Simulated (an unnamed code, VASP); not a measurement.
# GaN: VASP beside the unnamed code

Aim: how closely do two programs agree when they are given the same cell, functional and k mesh? The structure shown is the start of the unnamed-code relaxation below; VASP solves that cell, so the two are compared at the walk's first step.

Method: plane waves, with VASP 6.6.1 beside it; PBE, in the unnamed code.

## (1) Set-up

The structure is trigonal, space group R3m (No. 160). The conventional cell has a = 3.088 Å, b = 3.088 Å, c = 7.981 Å, α = 90.00°, β = 90.00°, γ = 120.00°. Nearest to N lie 4 Ga at 1.92 to 1.96 Å. Nearest to Ga lie 4 N at 1.92 to 1.96 Å. Farther neighbours and most contacts between anions are not listed.

## (2) the unnamed code: relaxation, PBE

The unnamed code runs on its PAW soft_1 files.

The two programs are compared at the cell with which this relaxation starts, whose forces are those of its first step.

input.yaml reads:

```yaml
crystal:
  lattice:
    - [0.0802969477, 2.2637344933, 2.2637344933]
    - [2.2637344933, 0.0802969477, 2.2637344933]
    - [2.2637344933, 2.2637344933, 0.0802969477]
  atoms:
    - { symbol: "N", position: [0.247769707, 0.247769707, 0.247769707] }
    - { symbol: Ga, position: [0.002230293, 0.002230293, 0.002230293] }
  conventional_axes: [[-1, 1, 0], [0, -1, 1], [1, 1, 1]]
kpoints:
  mp_grid: { grid: [16, 16, 16] }
hamiltonian:
  xc: pbe
  pseudopotentials: { kind: paw, paw: { folder: soft_1 } }
scf:
  occupations: { method: fixed }
output:
  forces: true
  stress: true
  eigenvalues: true
relax:
  adjacent_minimum: "off"
  f_tol: 0.001
  max_steps: 60
  cell: { stress_tol: 0.01, fix: [a, b, gamma] }
```

Command:

```sh
> dft run input.yaml --threads 4 --pin off --max-ram 10240MiB --backend cpu --events-out ev --progress --plain --runs-dir out
```

Numbers of over 12 decimals in the logs are rounded to 6 here.

Output:

```text
Engine: dft, aarch64-unknown-linux-gnu
Pseudopotentials: kind: paw
Pseudopotential: N, paw, valence charge 5, recommended cutoff 420 eV (normal), soft_1/N.paw
Pseudopotential: Ga, paw, valence charge 13, recommended cutoff 420 eV (normal), soft_1/Ga.paw
Functional definition: PBE
  parameter kappa = 0.804
  parameter beta = 0.066725
  exchange = pbe_x(kappa = kappa, mu = beta*pi^2/3)
  correlation = pbe_c(beta = beta)
Crystal: 2 atoms, lattice volume = 21.967 Å³
Basis set: ecut = 420 eV, 423 PW (Γ), exchange–correlation on 48×48×48 points (8 copies of the dense FFT grid, shifted against one another)
Bands: 13, of which v1, the nominal top of the filled ones, is band 9 counted from 1 (8 counted from 0)
Symmetry: 6 space group operations
Space group: R3m (ITA 160), of the structure as read, at distance tolerance 2.8e-5 Å
k-points: 417 of 4096 (time reversal used)
Non-local potential: N, projectors of the file, l = 0: 2, l = 1: 2, l = 2: 1
Non-local potential: Ga, projectors of the file, l = 0: 2, l = 1: 2, l = 2: 3, l = 3: 1
PAW form: soft (Blöchl's): semilocal exchange-correlation on the pseudo side does not see the compensation charge
PAW one-centre angular grid: N, 110 points (default); XC on 64 Gauss nodes
PAW one-centre angular grid: Ga, 590 points (default); XC on 64 Gauss nodes
Initial density: superposition of atomic densities (chi_scale 0.1, normalization cell, long waves kept (reshape's long-wave potential 0.00 eV rms))
Initial wavefunctions: pseudopotential atomic-orbital guess
Functional: x = pbe(κ = 0.804, μ = 0.219515), c = pbe(β = 0.066725)
SCF iter   1: F=—  HF=-4168.544859 eV  |F-HF|=—  |Δ(HF+E_count)|=         —  Δρ=1.18e-1  dr2=2.69e0  ethr=3.10e-3  ⟨swp⟩=4.0  Hψ=24118  notcnv=0  defer=556
preconditioner: auto → none  [insulator: Δε(μ)=2.697 eV  Ē_g=19.412 eV  n_scr=8 (ndim 8)  ℏωp=33.6 eV  f_vac=0.000  ε∞_Penn≈4.0]
SCF iter   2: F=—  HF=-4167.930662 eV  |F-HF|=—  |Δ(HF+E_count)|=   6.14e-1  Δρ=6.26e-2  dr2=5.21e-1  ethr=3.10e-3  ⟨swp⟩=2.3  Hψ=14173  notcnv=0  defer=112
SCF iter   3: F=—  HF=-4167.810189 eV  |F-HF|=—  |Δ(HF+E_count)|=   1.20e-1  Δρ=2.07e-2  dr2=4.43e-2  ethr=2.89e-3  ⟨swp⟩=2.0  Hψ=7799  notcnv=0  defer=831
SCF iter   4: F=—  HF=-4167.809776 eV  |F-HF|=—  |Δ(HF+E_count)|=   4.13e-4  Δρ=8.05e-3  dr2=6.36e-3  ethr=2.46e-4  ⟨swp⟩=2.0  Hψ=10741  notcnv=0  defer=834
SCF iter   5: F=—  HF=-4167.806885 eV  |F-HF|=—  |Δ(HF+E_count)|=   2.89e-3  Δρ=7.48e-4  dr2=5.19e-5  ethr=3.53e-5  ⟨swp⟩=2.0  Hψ=9845  notcnv=0  defer=834
SCF iter   6: F=—  HF=-4167.806922 eV  |F-HF|=—  |Δ(HF+E_count)|=   3.70e-5  Δρ=2.06e-4  dr2=4.72e-6  ethr=2.88e-7  ⟨swp⟩=2.0  Hψ=9485  notcnv=0  defer=822
SCF iter   7: F=-4167.806922 eV  HF=-4167.806922 eV  |F-HF|=6.76e-9  |Δ(HF+E_count)|=   8.75e-7  Δρ=1.77e-5  dr2=3.14e-8  ethr=5.56e-10  ⟨swp⟩=5.2  Hψ=28897  notcnv=0
SCF 1 converged in 7 iterations: F = -4167.806922 eV  dr2 = 3.14e-8
  greatest PAW one-centre occupation: 0.995 electrons in one spin orbital (limit 2), on the Ga atom at site 1 (counted from 0), in its partial waves of l = 2
relax step   1: F+E_penalty+E_count = -4167.80692237 eV  Δ(F+E_penalty+E_count) = +0.000e0 eV  max|allowed force component| = 8.240e-2 eV/Å  Δτ_max = 0.0000 Å  P = +13.844 GPa  Ω = 21.967 Å³  fix = [a, b, gamma]  reactions: a +20.084, b +20.084 GPa  (7 SCF iters, dr2 threshold 1.00e-7 eV, accepted)
[...]
relax step   3: F+E_penalty+E_count = -4167.80810315 eV  Δ(F+E_penalty+E_count) = -2.838e-4 eV  max|allowed force component| = 1.048e-2 eV/Å  Δτ_max = 0.0032 Å  P = +12.578 GPa  Ω = 22.074 Å³  energy of the carried Pulay correction = -2.052e-4 eV  fix = [a, b, gamma]  reactions: a +18.990, b +18.990 GPa  (4 SCF iters, dr2 threshold 1.75e-7 eV, accepted)
[...]
relax step   4: F+E_penalty+E_count = -4167.80813664 eV  Δ(F+E_penalty+E_count) = -3.350e-5 eV  max|allowed force component| = 1.687e-4 eV/Å  Δτ_max = 0.0006 Å  P = +12.638 GPa  Ω = 22.066 Å³  energy of the carried Pulay correction = -1.896e-4 eV  fix = [a, b, gamma]  reactions: a +18.960, b +18.960 GPa  (3 SCF iters, dr2 threshold 1.53e-7 eV, accepted)
[...]
relax step   5: F+E_penalty+E_count = -4167.80832990 eV  Δ(F+E_penalty+E_count) = -1.933e-4 eV  max|allowed force component| = 3.623e-4 eV/Å  Δτ_max = 0.0000 Å  P = +12.652 GPa  Ω = 22.066 Å³  fix = [a, b, gamma]  reactions: a +18.973, b +18.973 GPa  stress off target by 1.10e-2 GPa on what of the cell is left free  SCF on the basis re-selected at this cell (its energy is not comparable with the rows above)  (6 SCF iters)
[...]
relax step   6: F+E_penalty+E_count = -4167.80832872 eV  Δ(F+E_penalty+E_count) = +1.185e-6 eV  max|allowed force component| = 8.202e-6 eV/Å  Δτ_max = 0.0000 Å  P = +12.645 GPa  Ω = 22.066 Å³  energy of the carried Pulay correction = -1.229e-6 eV  fix = [a, b, gamma]  reactions: a +18.967, b +18.967 GPa  (4 SCF iters, dr2 threshold 3.04e-10 eV, accepted)
[...]
relax step   7: F+E_penalty+E_count = -4167.80832901 eV  Δ(F+E_penalty+E_count) = -2.971e-7 eV  max|allowed force component| = 8.021e-6 eV/Å  Δτ_max = 0.0000 Å  P = +12.645 GPa  Ω = 22.066 Å³  fix = [a, b, gamma]  reactions: a +18.967, b +18.967 GPa  stress off target by 7.24e-4 GPa on what of the cell is left free  SCF on the basis re-selected at this cell (its energy is not comparable with the rows above)  (4 SCF iters)
basis re-selected at this cell: Δ(F+E_penalty+E_count) = -2.971e-7 eV, ΔP = +0.000 GPa vs the last step (what re-selecting the basis moved, of the pressure what is left beyond the Pulay correction that the steps carried, after the strain that the cell walked since its last selection, with what the two solves' SCF thresholds leave and, on support functions, any second-order correction that the steps lacked; it is no m [...]
SCF converged after 4 iterations
Free energy (F): -4167.808329 eV
Harris-Foulkes:  -4167.808329 eV  (|F-HF|=9.09e-13)
Internal energy: -4167.808329 eV  (E = F + TS)
E sigma→0 (E₀):  -4167.808329 eV
Fermi energy:    10.359398 eV
--- Per-component energies (eV) ---
  E_band       = 3.157879
  E_kinetic    = 242.340186
  E_local      = -1385.100236  (includes V_loc(G=0)·N_el)
  E_nonlocal   = -54.629414
  E_hartree    = 884.122486
  E_xc         = -122.870082
  E_vxc        = -131.673461  (∫ρ·V_xc dr)
  E_paw        = -2124.609353  (= ΣΔE_a)
  E_vpaw       = -436.024806  (= ΣTr[D̂ρ^β])
  E_aug_tail   = 0.000642  (compensation charges beyond the density's cutoff)
  E_ewald      = -1607.062559
  E_smearing   = -0.000000  (= −TS)
  E_closure    = 0.000000  (closes the sum)
  Σ components = -4167.808329   (vs F -4167.808329, Δ=0.00e0)
--- Forces (eV/Å), atoms counted from 1 ---
  atom   1  N      0.00000781     0.00000781     0.00000781
  atom   2  Ga    -0.00000823    -0.00000823    -0.00000823
  max |Σ_I F_I| component: 4.22e-7 eV/Å
--- Stress (GPa, compression-positive) ---
       12.644684      -6.321980      -6.321980
       -6.321980      12.644684      -6.321980
       -6.321980      -6.321980      12.644684
  P = ⅓ Tr σ = 12.6447 GPa (126.447 kbar)
--- Band table (eV; the first three rows and the last of 417) ---
  k-point 0: bands = [... 5 lower, -2.9778, 9.9041, 10.3594, 10.3594, 12.0528, 20.0019, 21.2288, 21.2288]
  k-point 1: bands = [... 5 lower, -2.9785, 9.7116, 9.9982, 10.3119, 12.4575, 20.0851, 20.9805, 21.2817]
  k-point 2: bands = [... 5 lower, -2.9797, 8.7863, 9.7939, 10.1806, 13.1522, 20.1492, 20.5841, 21.3940]
  k-point 416: bands = [... 5 lower, -1.9292, 2.6791, 9.4755, 9.4755, 15.6541, 18.8464, 21.4149, 21.4149]
--- Relaxed structure (5 steps of the walk, 5 accepted, 2 SCFs on fresh bases) ---
  F+E_penalty+E_count = -4167.80832901 eV   max|allowed force component| = 8.021e-6 eV/Å   (the final SCF, on the basis selected at the relaxed cell)
  cell:  # Å, volume = 22.0663 Å³
    - [0.087238, 2.270675, 2.270675]
    - [2.270675, 0.087238, 2.270675]
    - [2.270675, 2.270675, 0.087238]
  atoms:
    - { symbol: N, position: [0.246910, 0.246910, 0.246910] }
    - { symbol: Ga, position: [0.00309031, 0.00309031, 0.00309031] }
```

Run time: 19 s. Hardware: 4 threads of Arm Neoverse V2, shared host; peak memory 0.47 GiB.

## (3) VASP: single point, PBE, start cell, pair 1

The same cell, functional and mesh now go to VASP, with its own data sets.

Lines of VASP's logs that name or quote its potential files are left out.

INCAR reads:

```
SYSTEM = GaN
PREC = Accurate
ENCUT = 520
EDIFF = 1E-06
NELM = 120
ISMEAR = 0
SIGMA = 0.01
LREAL = .FALSE.
ALGO = Normal
GGA = PE
NBANDS = 15
LORBIT = 11
LWAVE = .FALSE.
LCHARG = .FALSE.
ISIF = 2
LASPH = .TRUE.
GGA_COMPAT = .FALSE.
EFERMI = MIDGAP
KPAR = 2
```

POSCAR reads:

```
GaN
1.0
    0.0802970000      2.2637340000      2.2637340000
    2.2637340000      0.0802970000      2.2637340000
    2.2637340000      2.2637340000      0.0802970000
N Ga
1 1
Direct
    0.2477697973      0.2477697973      0.2477697973
    0.0022303655      0.0022303655      0.0022303655
```

KPOINTS reads:

```
Automatic mesh
0
Gamma
16 16 16
0 0 0
```

The projector-augmented-wave data sets are N and Ga_d (PBE family, release 64).

Command:

```sh
> mpirun -np 2 vasp_std
```

Output:

```text
[banner, memory and clock lines left out]
running    2 mpi-ranks, on    1 nodes
 distrk:  each k-point on    1 cores,    2 groups
 distr:  one band on    1 cores,    1 groups

 POSCAR found type information on POSCAR N Ga
 POSCAR found :  2 types and       2 ions
 LDA part: xc-table for (Slater+PW92), standard interpolation
 POSCAR, INCAR and KPOINTS ok, starting setup
 FFT: planning ... GRIDC
 FFT: planning ... GRID_SOFT
 FFT: planning ... GRID
 WAVECAR not read
 entering main loop
       N       E                     dE             d eps       ncg     rms          rms(c)
DAV:   1     0.806770788311E+02    0.80677E+02   -0.95040E+03 14119   0.218E+03
DAV:   2    -0.841960999963E+01   -0.89097E+02   -0.83360E+02 14234   0.333E+02
DAV:   3    -0.140534439652E+02   -0.56338E+01   -0.56089E+01 14197   0.734E+01
DAV:   4    -0.141216948433E+02   -0.68251E-01   -0.68234E-01 15890   0.862E+00
DAV:   5    -0.141225667650E+02   -0.87192E-03   -0.87191E-03 14801   0.870E-01    0.787E+00
DAV:   6    -0.120425386240E+02    0.20800E+01   -0.51476E+00 18814   0.439E+01    0.268E+00
DAV:   7    -0.120540876200E+02   -0.11549E-01   -0.35097E-01 14057   0.695E+00    0.179E+00
DAV:   8    -0.120500743085E+02    0.40133E-02   -0.53593E-02 14407   0.363E+00    0.715E-01
DAV:   9    -0.120462176147E+02    0.38567E-02   -0.15635E-02 18863   0.314E+00    0.178E-01
DAV:  10    -0.120464846890E+02   -0.26707E-03   -0.16048E-03 14870   0.612E-01    0.709E-02
DAV:  11    -0.120464100027E+02    0.74686E-04   -0.26414E-04 18737   0.248E-01    0.127E-02
DAV:  12    -0.120464155648E+02   -0.55622E-05   -0.25518E-05 14461   0.591E-02    0.101E-02
DAV:  13    -0.120464154060E+02    0.15882E-06   -0.85507E-07 12246   0.144E-02
   1 F= -.12046415E+02 E0= -.12046415E+02  d E =0.000000E+00
```

OUTCAR, selected parts (step 3):

```text
ion  position               nearest neighbor table
   1  0.248  0.248  0.248-   2 1.92   2 1.92   2 1.92   2 1.96
   2  0.002  0.002  0.002-   1 1.92   1 1.92   1 1.92   1 1.96

  LATTYP: Found a trigonal (rhomboedric) cell.
 ALAT       =     3.2024101633
 COS(alpha) =     0.5351343887

 Subroutine GETGRP returns: Found  6 space group operations
 (whereof  6 operations were pure point group operations)

The static configuration has the point symmetry C_3v.

 Found    417 irreducible k-points:

   k-points           NKPTS =    417   k-points in BZ     NKDIM =    417   number of bands    NBANDS=     15

   dimension x,y,z NGX =    24 NGY =   24 NGZ =   24
   dimension x,y,z NGXF=    48 NGYF=   48 NGZF=   48

   ENCUT  =  520.0 eV  38.22 Ry    6.18 a.u.   5.95  5.95  5.95*2*pi/ulx,y,z

   NELECT =      18.0000    total number of electrons

 k-points in reciprocal lattice and weights: Automatic mesh
   0.00000000  0.00000000  0.00000000       0.000
   0.06250000  0.00000000 -0.00000000       0.001
   0.12500000  0.00000000 -0.00000000       0.001
   0.18750000  0.00000000  0.00000000       0.001
   0.25000000  0.00000000 -0.00000000       0.001
   0.31250000  0.00000000  0.00000000       0.001
   0.37500000  0.00000000  0.00000000       0.001
   0.43750000  0.00000000 -0.00000000       0.001
   0.50000000  0.00000000 -0.00000000       0.001
[...]
-0.43750000  0.50000000  0.43750000       0.001
   0.50000000  0.50000000  0.50000000       0.000

 average (electrostatic) potential at core
       1 -61.6273       2 -63.0681

 E-fermi :   6.7543

 k-point     1 :       0.0000    0.0000    0.0000
  band No.  band energies     occupation
    ...
      5      -7.3899      2.00000
      6      -7.3899      2.00000
      7       5.4854      2.00000
      8       5.8687      2.00000
      9       5.8687      2.00000
     10       7.6398      0.00000
     11      15.5751      0.00000
     12      16.7448      0.00000
     13      16.7448      0.00000
     14      23.6651      0.00000
    ...

 k-point     2 :       0.0625    0.0000   -0.0000
  band No.  band energies     occupation
    ...
      5      -7.3912      2.00000
      6      -7.3906      2.00000
      7       5.2658      2.00000
      8       5.5395      2.00000
      9       5.8203      2.00000
     10       8.0389      0.00000
     11      15.6548      0.00000
     12      16.5043      0.00000
     13      16.8025      0.00000
     14      23.4735      0.00000
    ...

 k-point     3 :       0.1250    0.0000   -0.0000
  band No.  band energies     occupation
    ...
      5      -7.3938      2.00000
      6      -7.3917      2.00000
      7       4.3118      2.00000
      8       5.3623      2.00000
      9       5.6864      2.00000
     10       8.7327      0.00000
     11      15.6982      0.00000
     12      16.1346      0.00000
     13      16.9295      0.00000
     14      22.7605      0.00000
    ...

  Total        1.8957158      1.8957158      1.8957158     -0.8579221     -0.8579221     -0.8579221
  in kB      138.2649680    138.2649680    138.2649680    -62.5729713    -62.5729713    -62.5729713
  external PRESSURE =     138.2649680 kB  Pullay stress =       0.0000000 kB

  energy-cutoff  :      520.00
  volume of cell :       21.97
      direct lattice vectors                 reciprocal lattice vectors
     0.080297000  2.263734000  2.263734000    -0.232987362  0.225006159  0.225006159
     2.263734000  0.080297000  2.263734000     0.225006159 -0.232987362  0.225006159
     2.263734000  2.263734000  0.080297000     0.225006159  0.225006159 -0.232987362

 POSITION                                       TOTAL-FORCE (eV/Angst)
 -----------------------------------------------------------------------------------
      1.14167      1.14167      1.14167        -0.078682     -0.078682     -0.078682
      0.01028      0.01028      0.01028         0.078682      0.078682      0.078682
 -----------------------------------------------------------------------------------
    total drift:                                0.000083      0.000083      0.000082

  FREE ENERGIE OF THE ION-ELECTRON SYSTEM (eV)
  ---------------------------------------------------
  free  energy   TOTEN  =       -12.0464154060 eV

  energy  without entropy=      -12.0464154060  energy(sigma->0) =      -12.04641541

 total charge
# of ion       s       p       d       tot
------------------------------------------
    1        1.225   2.551   0.000   3.775
    2        0.798   0.948  10.204  11.949
--------------------------------------------------
tot          2.022   3.498  10.204  15.725

[... 3 further parts left out ...]
```

The run ends at a pressure of 13.83 GPa, with forces up to 0.14 eV/Å.

## (4) Side by side

Known differences besides the potentials themselves: fixed occupations in the unnamed code, narrow Gaussian smearing in VASP; the cutoff is 420 eV in the unnamed code and 520 eV in VASP. Total energies have different zeros and are not compared.

Forces (eV/Å; atoms numbered as in POSCAR):

```
atom         unnamed x, y, z            VASP x, y, z
  N1  -0.082, -0.082, -0.082  -0.079, -0.079, -0.079
 Ga2     0.082, 0.082, 0.082     0.079, 0.079, 0.079
```

The forces differ by 3.7 meV/Å r.m.s., which is 4.7 % of the r.m.s. force of 0.079 eV/Å (both taken over all components).

## (5) the unnamed code: relaxation, PBE

The two programs are compared at the cell with which this relaxation starts, whose forces are those of its first step. The cell compared in this pair holds 22.33 Å³, against 21.97 Å³ for the pair before.

The structure compared here is the start of the unnamed-code relaxation; VASP solves that cell, so the two are compared at the walk's first step.

input.yaml, the sections that differ from step 2:

```yaml
crystal:
  lattice:
    - [0.058384587, 2.2645662737, 2.2645662737]
    - [2.2645662737, 0.058384587, 2.2645662737]
    - [2.2645662737, 2.2645662737, 0.058384587]
  atoms:
    - { symbol: "N", position: [0.2485738883, 0.2485738883, 0.2485738883] }
    - { symbol: Ga, position: [0.0014261117, 0.0014261117, 0.0014261117] }
  conventional_axes: [[-1, 1, 0], [0, -1, 1], [1, 1, 1]]
# kpoints, hamiltonian, scf, output, relax: as in step 2
```

Command:

```sh
> dft run input.yaml --threads 4 --pin off --max-ram 10240MiB --backend cpu --events-out ev --progress --plain --runs-dir out
```

Output:

```text
[...]
Crystal: 2 atoms, lattice volume = 22.329 Å³
Basis set: ecut = 420 eV, 423 PW (Γ), exchange–correlation on 48×48×48 points (8 copies of the dense FFT grid, shifted against one another)
Bands: 13, of which v1, the nominal top of the filled ones, is band 9 counted from 1 (8 counted from 0)
Symmetry: 6 space group operations
[...]
k-points: 417 of 4096 (time reversal used)
[...]
k-point 416: bands = [... 5 lower, -2.1219, 2.6042, 9.1635, 9.1635, 15.1384, 18.5856, 20.8992, 20.8992]
--- Relaxed structure (5 steps of the walk, 5 accepted, 2 SCFs on fresh bases) ---
[...]
cell:  # Å, volume = 22.4271 Å³
    - [0.065134, 2.271316, 2.271316]
    - [2.271316, 0.065134, 2.271316]
    - [2.271316, 2.271316, 0.065134]
  atoms:
    - { symbol: N, position: [0.247770, 0.247770, 0.247770] }
    - { symbol: Ga, position: [0.00223029, 0.00223029, 0.00223029] }
[key lines of the parts left out:]
SCF converged after 4 iterations
Free energy (F): -4167.855308 eV
Fermi energy:    10.058939 eV
P = ⅓ Tr σ = 9.1613 GPa (91.613 kbar)
```

Elapsed: 18 s, on 4 threads of Arm Neoverse V2, shared host; peak memory 0.48 GiB.

(Continued in part 2 of 2.)

[Lines on the potential files, build, host, timing and source positions are cut from VASP's logs without a mark.]

[Logs are printed without paths, hosts, clocks, repeated set-up lines and the standing remarks that a program may print on its own settings, such as how far it seeks lower states.]

[Hosts, paths, dates, database ids (printed as entryN), source tags and the programs' standing remarks are cut or masked in the printed files.]

[VASP runs that did not converge can be left out without a line of their own.]
